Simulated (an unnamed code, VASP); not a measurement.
## Cross-check of TlBi2 between VASP and the unnamed code

Wanted: the spread between two codes on one cell, functional and k mesh. The cell is taken from a series of VASP runs on this material, whose earlier steps may have relaxed, scaled or displaced it; both programs get it as it stands.

Main program and level: unnamed code; plane waves, with VASP 6.6.1 beside it; relaxation of cell and atoms at PBEsol, spin-orbit coupling.

## (1) The structure

It takes space group P6/mmm (No. 191, hexagonal). Conventional cell: a = 5.678 Å, b = 5.678 Å, c = 3.337 Å, α = 90.00°, β = 90.00°, γ = 120.00°. Nearest to Bi lie 5 Bi at 3.28 to 3.34 Å and 6 Tl at 3.68 Å. Nearest to Tl lie 2 Tl at 3.34 Å and 12 Bi at 3.68 Å. Farther neighbours are not listed.

Structure file:

```cif
data_structure
_symmetry_space_group_name_H-M 'P6/mmm'
_symmetry_Int_Tables_number 191
_cell_length_a 5.6778
_cell_length_b 5.6778
_cell_length_c 3.3367
_cell_angle_alpha 90.000
_cell_angle_beta 90.000
_cell_angle_gamma 120.000
_cell_volume 93.15
loop_
_atom_site_label
_atom_site_type_symbol
_atom_site_symmetry_multiplicity
_atom_site_Wyckoff_symbol
_atom_site_fract_x
_atom_site_fract_y
_atom_site_fract_z
_atom_site_occupancy
Bi1 Bi 2 d 0.33333 0.66667 0.50000 1
Tl1 Tl 1 a 0.00000 0.00000 0.00000 1
```

## (2) the unnamed code: relaxation of cell and atoms, PBEsol, spin-orbit coupling

The unnamed code runs on its fully relativistic PAW (standard-fr) files.

The relaxed volume is the usual yardstick between codes: its relative difference is about their pressure difference at one cell divided by the bulk modulus.

The input, input.yaml:

```yaml
crystal:
  lattice:
    - [5.6777571328, 0.0, 0.0]
    - [-2.8388785664, 4.9170819136, 0.0]
    - [0.0, 0.0, 3.3367263588]
  atoms:
    - { symbol: Bi, position: [0.3333333333, 0.6666666667, 0.5] }
    - { symbol: Bi, position: [0.6666666667, 0.3333333333, 0.5] }
    - { symbol: Tl, position: [0.0, 0.0, 0.0] }
hamiltonian:
  xc: pbesol
  pseudopotentials: { kind: paw_fr }
magnetization:
  noncollinear: true
  spin_orbit: true
kpoints:
  mp_grid: { grid: [6, 6, 8] }
scf:
  occupations: { method: methfessel_paxton, width: 0.15 }
relax:
  f_tol: 0.01
  max_steps: 60
  cell: { stress_tol: 0.05 }
output:
  forces: true
  stress: true
```

Launch:

```
$ dft run input.yaml --threads 4 --pin off --max-ram 9216MiB --backend cpu --events-out ev --progress --plain --runs-dir out
```

Numbers of over 12 decimals in the logs are rounded to 6 here.

The log of the run:

```text
Engine: dft, x86_64-unknown-linux-gnu
Pseudopotentials: kind: paw_fr
Pseudopotential: Bi, paw_fr, valence charge 15, recommended cutoff 420 eV (normal), Bi.paw#standard-fr
Pseudopotential: Tl, paw_fr, valence charge 13, recommended cutoff 420 eV (normal), Tl.paw#standard-fr
Functional definition: PBEsol
  exchange = pbesol_x
  correlation = pbesol_c
non-collinear run that drives no moment, with spin-orbit: no starting moment large enough to seed its density (crystal.atoms[].spin), no starting occupations that ask for one, no magnetisation constraint and no magnetic field, so the semilocal B_xc is pinned to zero
Crystal: 3 atoms, lattice volume = 93.155 Å³
Basis set: ecut = 420 eV, 1835 PW (Γ), exchange–correlation on 80×80×48 points (8 copies of the dense FFT grid, shifted against one another)
Bands: 52, of which v1, the nominal top of the filled ones, is band 43 counted from 1 (42 counted from 0)
Symmetry: 24 space group operations + 24 with time reversal
Magnetic group: BNS 191.234 (UNI 1464), of the structure as read, at distance tolerance 4.5e-5 Å
k-points: 35 of 288
Projection manifold: j_resolved (fully-relativistic pseudo-atomic orbitals)
Non-local potential: Bi, projectors of the file, l = 0: 2, l = 1: 4, l = 2: 4, l = 3: 4
Non-local potential: Tl, projectors of the file, l = 0: 2, l = 1: 4, l = 2: 4, l = 3: 2
PAW form: soft (Blöchl's): semilocal exchange-correlation on the pseudo side does not see the compensation charge
PAW frozen core: Bi, regenerated for the run's functional, and the local potential with it (the file was generated under x = pbe(κ = 0.804, μ = 0.219515), c = pbe(β = 0.066725))
PAW frozen core: Tl, regenerated for the run's functional, and the local potential with it (the file was generated under x = pbe(κ = 0.804, μ = 0.219515), c = pbe(β = 0.066725))
PAW one-centre angular grid: Bi, 590 points (default); XC on 64 Gauss nodes
PAW one-centre angular grid: Tl, 590 points (default); XC on 64 Gauss nodes
Initial density: superposition of atomic densities (chi_scale 0.1, normalization cell, long waves kept (reshape's long-wave potential 0.00 eV rms))
Initial wavefunctions: pseudopotential atomic-orbital guess
Functional: x = pbesol(κ = 0.804, μ = 0.123457), c = pbesol(β = 0.046)
SCF iter   1: F=—  HF=-35896.813531 eV  |F-HF|=—  |Δ(HF+E_count)|=         —  Δρ=1.70e-2  dr2=9.27e-1  dr2_m=0.00e0 (ungated)  ethr=3.10e-3  |M|=0.00e0 ∫|m|=0.00e0 μB  |m|>n=0.0e0 m-floor=0.0e0 τ_xc=0.0e0  β_m=0.30  ⟨swp⟩=8.8  Hψ=4626  notcnv=0
preconditioner: auto → Kerker (q_TF=auto, 2.398 Å⁻¹)  [metal: Δε(μ)=0.037 eV  Ē_g=17.033 eV  σ=0.150 eV  W_gap=0.20  n_scr=26 (ndim 8)  ℏωp=25.2 eV  f_vac=0.000  D(μ)=2.92/eV (n_scr^D=26)]
spin=Noncollinear: Kerker preconditioning applied to the charge; magnetization (m_x, m_y, m_z) channels mix plain (no charge-response kernel on spin).
SCF iter   2: F=—  HF=-35896.687124 eV  |F-HF|=—  |Δ(HF+E_count)|=   1.26e-1  S|Δr|=    0.00e0  Δρ=1.23e-2  dr2=5.31e-1  dr2_m=0.00e0 (ungated)  ethr=2.15e-3  |M|=0.00e0 ∫|m|=0.00e0 μB  |m|>n=0.0e0 m-floor=0.0e0 τ_xc=0.0e0  β_m=0.65  ⟨swp⟩=1.2  Hψ=1056  notcnv=0  defer=2
SCF iter   3: F=—  HF=-35896.529836 eV  |F-HF|=—  |Δ(HF+E_count)|=   1.57e-1  S|Δr|=    0.00e0  Δρ=2.11e-3  dr2=1.23e-2  dr2_m=0.00e0 (ungated)  ethr=1.23e-3  |M|=0.00e0 ∫|m|=0.00e0 μB  |m|>n=0.0e0 m-floor=0.0e0 τ_xc=0.0e0  β_m=0.79  ⟨swp⟩=3.5  Hψ=1756  notcnv=0  defer=2
SCF iter   4: F=—  HF=-35896.525925 eV  |F-HF|=—  |Δ(HF+E_count)|=   3.91e-3  S|Δr|=    0.00e0  Δρ=4.57e-4  dr2=3.89e-4  dr2_m=0.00e0 (ungated)  ethr=2.86e-5  |M|=0.00e0 ∫|m|=0.00e0 μB  |m|>n=0.0e0 m-floor=0.0e0 τ_xc=0.0e0  β_m=0.89  ⟨swp⟩=2.0  Hψ=1147  notcnv=0  defer=88
SCF iter   5: F=—  HF=-35896.525871 eV  |F-HF|=—  |Δ(HF+E_count)|=   5.40e-5  S|Δr|=    0.00e0  Δρ=1.81e-4  dr2=5.75e-5  dr2_m=0.00e0 (ungated)  ethr=9.05e-7  |M|=0.00e0 ∫|m|=0.00e0 μB  |m|>n=0.0e0 m-floor=0.0e0 τ_xc=0.0e0  β_m=0.95  ⟨swp⟩=2.0  Hψ=1068  notcnv=0  defer=88
SCF iter   6: F=—  HF=-35896.525939 eV  |F-HF|=—  |Δ(HF+E_count)|=   6.82e-5  S|Δr|=    0.00e0  Δρ=5.22e-5  dr2=4.06e-6  dr2_m=0.00e0 (ungated)  ethr=1.34e-7  |M|=0.00e0 ∫|m|=0.00e0 μB  |m|>n=0.0e0 m-floor=0.0e0 τ_xc=0.0e0  β_m=0.97  ⟨swp⟩=2.9  Hψ=1614  notcnv=0  defer=88
SCF iter   7: F=—  HF=-35896.525938 eV  |F-HF|=—  |Δ(HF+E_count)|=   1.02e-6  S|Δr|=    0.00e0  Δρ=1.21e-5  dr2=1.97e-7  dr2_m=0.00e0 (ungated)  ethr=9.45e-9  |M|=0.00e0 ∫|m|=0.00e0 μB  |m|>n=0.0e0 m-floor=0.0e0 τ_xc=0.0e0  β_m=0.99  ⟨swp⟩=2.3  Hψ=1169  notcnv=0  defer=88
SCF iter   8: F=-35896.525938 eV  HF=-35896.525938 eV  |F-HF|=1.20e-8  |Δ(HF+E_count)|=   1.13e-8  S|Δr|=    0.00e0  Δρ=4.75e-6  dr2=2.92e-8  dr2_m=0.00e0 (ungated)  ethr=2.33e-10  |M|=0.00e0 ∫|m|=0.00e0 μB  |m|>n=0.0e0 m-floor=0.0e0 τ_xc=0.0e0  ⟨swp⟩=4.4  Hψ=2993  notcnv=0
SCF 1 converged in 8 iterations: F = -35896.525938 eV  dr2 = 2.92e-8
  greatest PAW one-centre occupation: 0.986 electrons in one spin orbital (limit 2), on the Bi atom at site 0 (counted from 0), in its partial waves of l = 2
relax step   1: F+E_penalty+E_count = -35896.52593819 eV  Δ(F+E_penalty+E_count) = +0.000e0 eV  max|allowed force component| = 1.850e-16 eV/Å  Δτ_max = 0.0000 Å  P = -0.014 GPa  Ω = 93.155 Å³  (8 SCF iters, dr2 threshold 1.00e-7 eV, accepted)
[...]
relax step   2: F+E_penalty+E_count = -35896.52595609 eV  Δ(F+E_penalty+E_count) = -1.790e-5 eV  max|allowed force component| = 8.635e-17 eV/Å  Δτ_max = 0.0000 Å  P = +0.004 GPa  Ω = 93.118 Å³  energy of the carried Pulay correction = +7.412e-6 eV  (4 SCF iters, dr2 threshold 6.60e-9 eV, accepted)
[...]
relax step   3: F+E_penalty+E_count = -35896.52594775 eV  Δ(F+E_penalty+E_count) = +8.342e-6 eV  max|allowed force component| = 5.243e-17 eV/Å  Δτ_max = 0.0000 Å  P = +0.004 GPa  Ω = 93.118 Å³  stress off target by 9.14e-3 GPa  SCF on the basis re-selected at this cell (its energy is not comparable with the rows above)  (4 SCF iters)
basis re-selected at this cell: Δ(F+E_penalty+E_count) = +8.342e-6 eV, ΔP = +0.000 GPa vs the last step (what re-selecting the basis moved, of the pressure what is left beyond the Pulay correction that the steps carried, after the strain that the cell walked since its last selection, with what the two solves' SCF thresholds leave and, on support functions, any second-order correction that the steps lacked; it is no m [...]
SCF converged after 4 iterations
Stability not checked: this state was not tested for a lower state beside it, because cold or Methfessel-Paxton smearing, or corrected tetrahedra, fill the levels in a way that the test cannot read (fill_not_monotonic; see scf.lower_state_search)
Magnetization: |M| = 0.0000 μB,  M = (+0.0000, +0.0000, +0.0000) μB
Absolute magnetization: 0.0000 μB (∫|m|)
  site 0: m = (+0.0000, +0.0000, +0.0000) μB, |m| = 0.0000 μB  (R = 1.35 Å)
  site 1: m = (+0.0000, +0.0000, +0.0000) μB, |m| = 0.0000 μB  (R = 1.35 Å)
  site 2: m = (+0.0000, +0.0000, +0.0000) μB, |m| = 0.0000 μB  (R = 1.38 Å)
Free energy (F): -35896.525948 eV
Harris-Foulkes:  -35896.525948 eV  (|F-HF|=2.18e-11)
Internal energy: -35896.522712 eV  (E = F + TS)
E sigma→0 (E₀):  -35896.525139 eV
Entropy (-TS):   -0.003235 eV (-1.078 meV/atom)
Fermi energy:    10.649225 eV
--- Per-component energies (eV) ---
  E_band       = -171.864962
  E_kinetic    = 942.122808
  E_local      = -3761.994334  (includes V_loc(G=0)·N_el)
  E_nonlocal   = 1443.815508
  E_hartree    = 1242.770362
  E_xc         = -530.879598
  E_vxc        = -432.181107  (∫ρ·V_xc dr)
  E_paw        = -31154.756730  (= ΣΔE_a)
  E_vpaw       = -849.167746  (= ΣTr[D̂ρ^β])
  E_aug_tail   = -0.000767  (compensation charges beyond the density's cutoff)
  E_ewald      = -4077.854848
  E_core_change = 0.254887  (= ΣΔE_core)
  E_smearing   = -0.003235  (= −TS)
  E_closure    = -0.000000  (closes the sum)
  Σ components = -35896.525948   (vs F -35896.525948, Δ=0.00e0)
--- Forces (eV/Å), atoms counted from 1 ---
  atom   1  Bi     0.00000000    -0.00000000     0.00000000
  atom   2  Bi    -0.00000000     0.00000000    -0.00000000
  atom   3  Tl     0.00000000     0.00000000     0.00000000
  max |Σ_I F_I| component: 9.25e-18 eV/Å
--- Stress (GPa, compression-positive) ---
        0.009141       0.000000      -0.000000
        0.000000       0.009141       0.000000
       -0.000000       0.000000      -0.005074
  P = ⅓ Tr σ = 0.0044 GPa (0.044 kbar)
--- Relaxed structure (2 steps of the walk, 2 accepted, 1 SCFs on fresh bases) ---
  F+E_penalty+E_count = -35896.52594775 eV   max|allowed force component| = 5.243e-17 eV/Å   (the final SCF, on the basis selected at the relaxed cell)
  cell:  # Å, volume = 93.1176 Å³
    - [5.678310, 0.0, 0.0]
    - [-2.839155, 4.917560, 0.0]
    - [0.0, 0.0, 3.334749]
  atoms:
    - { symbol: Bi, position: [0.333333, 0.666667, 0.500000] }
    - { symbol: Bi, position: [0.666667, 0.333333, 0.500000] }
    - { symbol: Tl, position: [0, 0, 0.0] }
```

It took 14 s on 4 threads of Intel Xeon Platinum 8488C (Sapphire Rapids), shared host; peak memory 0.88 GiB.

## (3) VASP: relaxation of cell and atoms, PBEsol, spin-orbit coupling

The same cell, functional, mesh and smearing now go to VASP, with its own data sets and cutoff.

Lines of VASP's logs that name or quote its potential files are left out.

The input, INCAR:

```
SYSTEM = TlBi2
PREC = Accurate
ENCUT = 450
EDIFF = 1E-06
NELM = 100
ISMEAR = 1
SIGMA = 0.15
LREAL = .FALSE.
ALGO = Normal
GGA = PS
LNONCOLLINEAR = .TRUE.
MAGMOM = 0 0 0 0 0 0 0 0 0
NBANDS = 54
GGA_COMPAT = .FALSE.
LASPH = .TRUE.
LSORBIT = .TRUE.
LORBIT = 11
LWAVE = .FALSE.
LCHARG = .FALSE.
KPAR = 2
IBRION = 2
NSW = 50
ISIF = 3
EDIFFG = -0.004
```

The input, POSCAR:

```
TlBi2
1.0
    5.6777571328      0.0000000000      0.0000000000
   -2.8388785664      4.9170819136      0.0000000000
    0.0000000000      0.0000000000      3.3367263588
Bi Tl
2 1
Direct
    0.3333333333      0.6666666667      0.5000000000
    0.6666666667      0.3333333333      0.5000000000
    0.0000000000      0.0000000000      0.0000000000
```

The input, KPOINTS:

```
Automatic mesh
0
Gamma
6 6 8
0 0 0
```

Potentials, in the order of the species: Bi_d and Tl_d (PBE family, release 64).

Launch:

```
$ mpirun -np 2 vasp_ncl
```

The log of the run:

```text
[banner, memory and clock lines left out]
running    2 mpi-ranks, on    1 nodes
 distrk:  each k-point on    1 cores,    2 groups
 distr:  one band on    1 cores,    1 groups

 POSCAR found type information on POSCAR BiTl
 POSCAR found :  2 types and       3 ions
|                                                                             |
|               ----> ADVICE to this user running VASP <----                  |
|                                                                             |
|     You enforced a specific xc type in the INCAR file but a different       |
|     [... a line on the potential file left out ...]
|     I HOPE YOU KNOW WHAT YOU ARE DOING!                                     |
|                                                                             |

 LDA part: xc-table for (Slater+PW92), standard interpolation
 POSCAR, INCAR and KPOINTS ok, starting setup
 FFT: planning ... GRIDC
 FFT: planning ... GRID_SOFT
 FFT: planning ... GRID
 WAVECAR not read
 entering main loop
       N       E                     dE             d eps       ncg     rms          rms(c)
DAV:   1     0.467998763009E+03    0.46800E+03   -0.20082E+04  3786   0.169E+03
DAV:   2     0.454046539227E+02   -0.42259E+03   -0.41291E+03  3810   0.505E+02
DAV:   3    -0.100871348359E+02   -0.55492E+02   -0.54133E+02  4280   0.192E+02
DAV:   4    -0.131120109685E+02   -0.30249E+01   -0.29804E+01  4352   0.434E+01
DAV:   5    -0.132584718582E+02   -0.14646E+00   -0.14641E+00  5040   0.943E+00    0.278E+00
DAV:   6    -0.132274591606E+02    0.31013E-01   -0.10099E-01  4764   0.261E+00    0.190E+00
DAV:   7    -0.132229229601E+02    0.45362E-02   -0.32589E-02  4160   0.129E+00    0.101E+00
DAV:   8    -0.132226994993E+02    0.22346E-03   -0.29090E-03  4404   0.371E-01    0.306E-01
DAV:   9    -0.132224495362E+02    0.24996E-03   -0.10945E-03  4054   0.231E-01    0.267E-02
DAV:  10    -0.132224554407E+02   -0.59045E-05   -0.17638E-04  3972   0.908E-02    0.118E-02
DAV:  11    -0.132224554558E+02   -0.15082E-07   -0.12799E-05  4798   0.324E-02    0.505E-03
DAV:  12    -0.132224550117E+02    0.44404E-06   -0.68392E-07  2552   0.696E-03
   1 F= -.13222455E+02 E0= -.13221734E+02  d E =-.132225E+02  mag=     0.0000    -0.0000    -0.0000
 curvature:   0.00 expect dE= 0.000E+00 dE for cont linesearch  0.000E+00
 trial: gam= 0.00000 g(F)=  0.167E-46 g(S)=  0.869E-04 ort = 0.000E+00 (trialstep = 0.100E+01)
 search vector abs. value=  0.869E-04
 bond charge predicted
       N       E                     dE             d eps       ncg     rms          rms(c)
DAV:   1    -0.132246572282E+02   -0.22018E-02   -0.55889E-02  4426   0.285E+00    0.246E-01
DAV:   2    -0.132227908796E+02    0.18663E-02   -0.38669E-03  4304   0.734E-01    0.950E-02
DAV:   3    -0.132224785041E+02    0.31238E-03   -0.13565E-03  4378   0.420E-01    0.403E-02
DAV:   4    -0.132224824831E+02   -0.39790E-05   -0.67664E-05  4068   0.545E-02    0.190E-02
DAV:   5    -0.132224855596E+02   -0.30765E-05   -0.75292E-06  4230   0.188E-02    0.482E-03
DAV:   6    -0.132224855646E+02   -0.50459E-08   -0.29622E-06  3430   0.165E-02
   2 F= -.13222486E+02 E0= -.13221771E+02  d E =-.305529E-04  mag=     0.0000     0.0000    -0.0000
 trial-energy change:   -0.000031  1 .order   -0.000035   -0.000087    0.000017
 step:   0.7942(harm=  0.8348)  dis= 0.00000  next Energy=   -13.222487 (dE=-0.324E-04)
 reached required accuracy - stopping structural energy minimisation
```

Hardware: 2 MPI ranks of Intel Xeon 6975P-C (Granite Rapids), shared host.

[end of part 1 of 2]

[Lines on the potential files, build, host, timing and source positions are cut from VASP's logs without a mark.]

[Logs are printed without paths, hosts, clocks, repeated set-up lines and the standing remarks that a program may print on its own settings, such as how far it seeks lower states.]

[Hosts, paths, dates, database ids (printed as entryN), source tags and the programs' standing remarks are cut or masked in the printed files.]
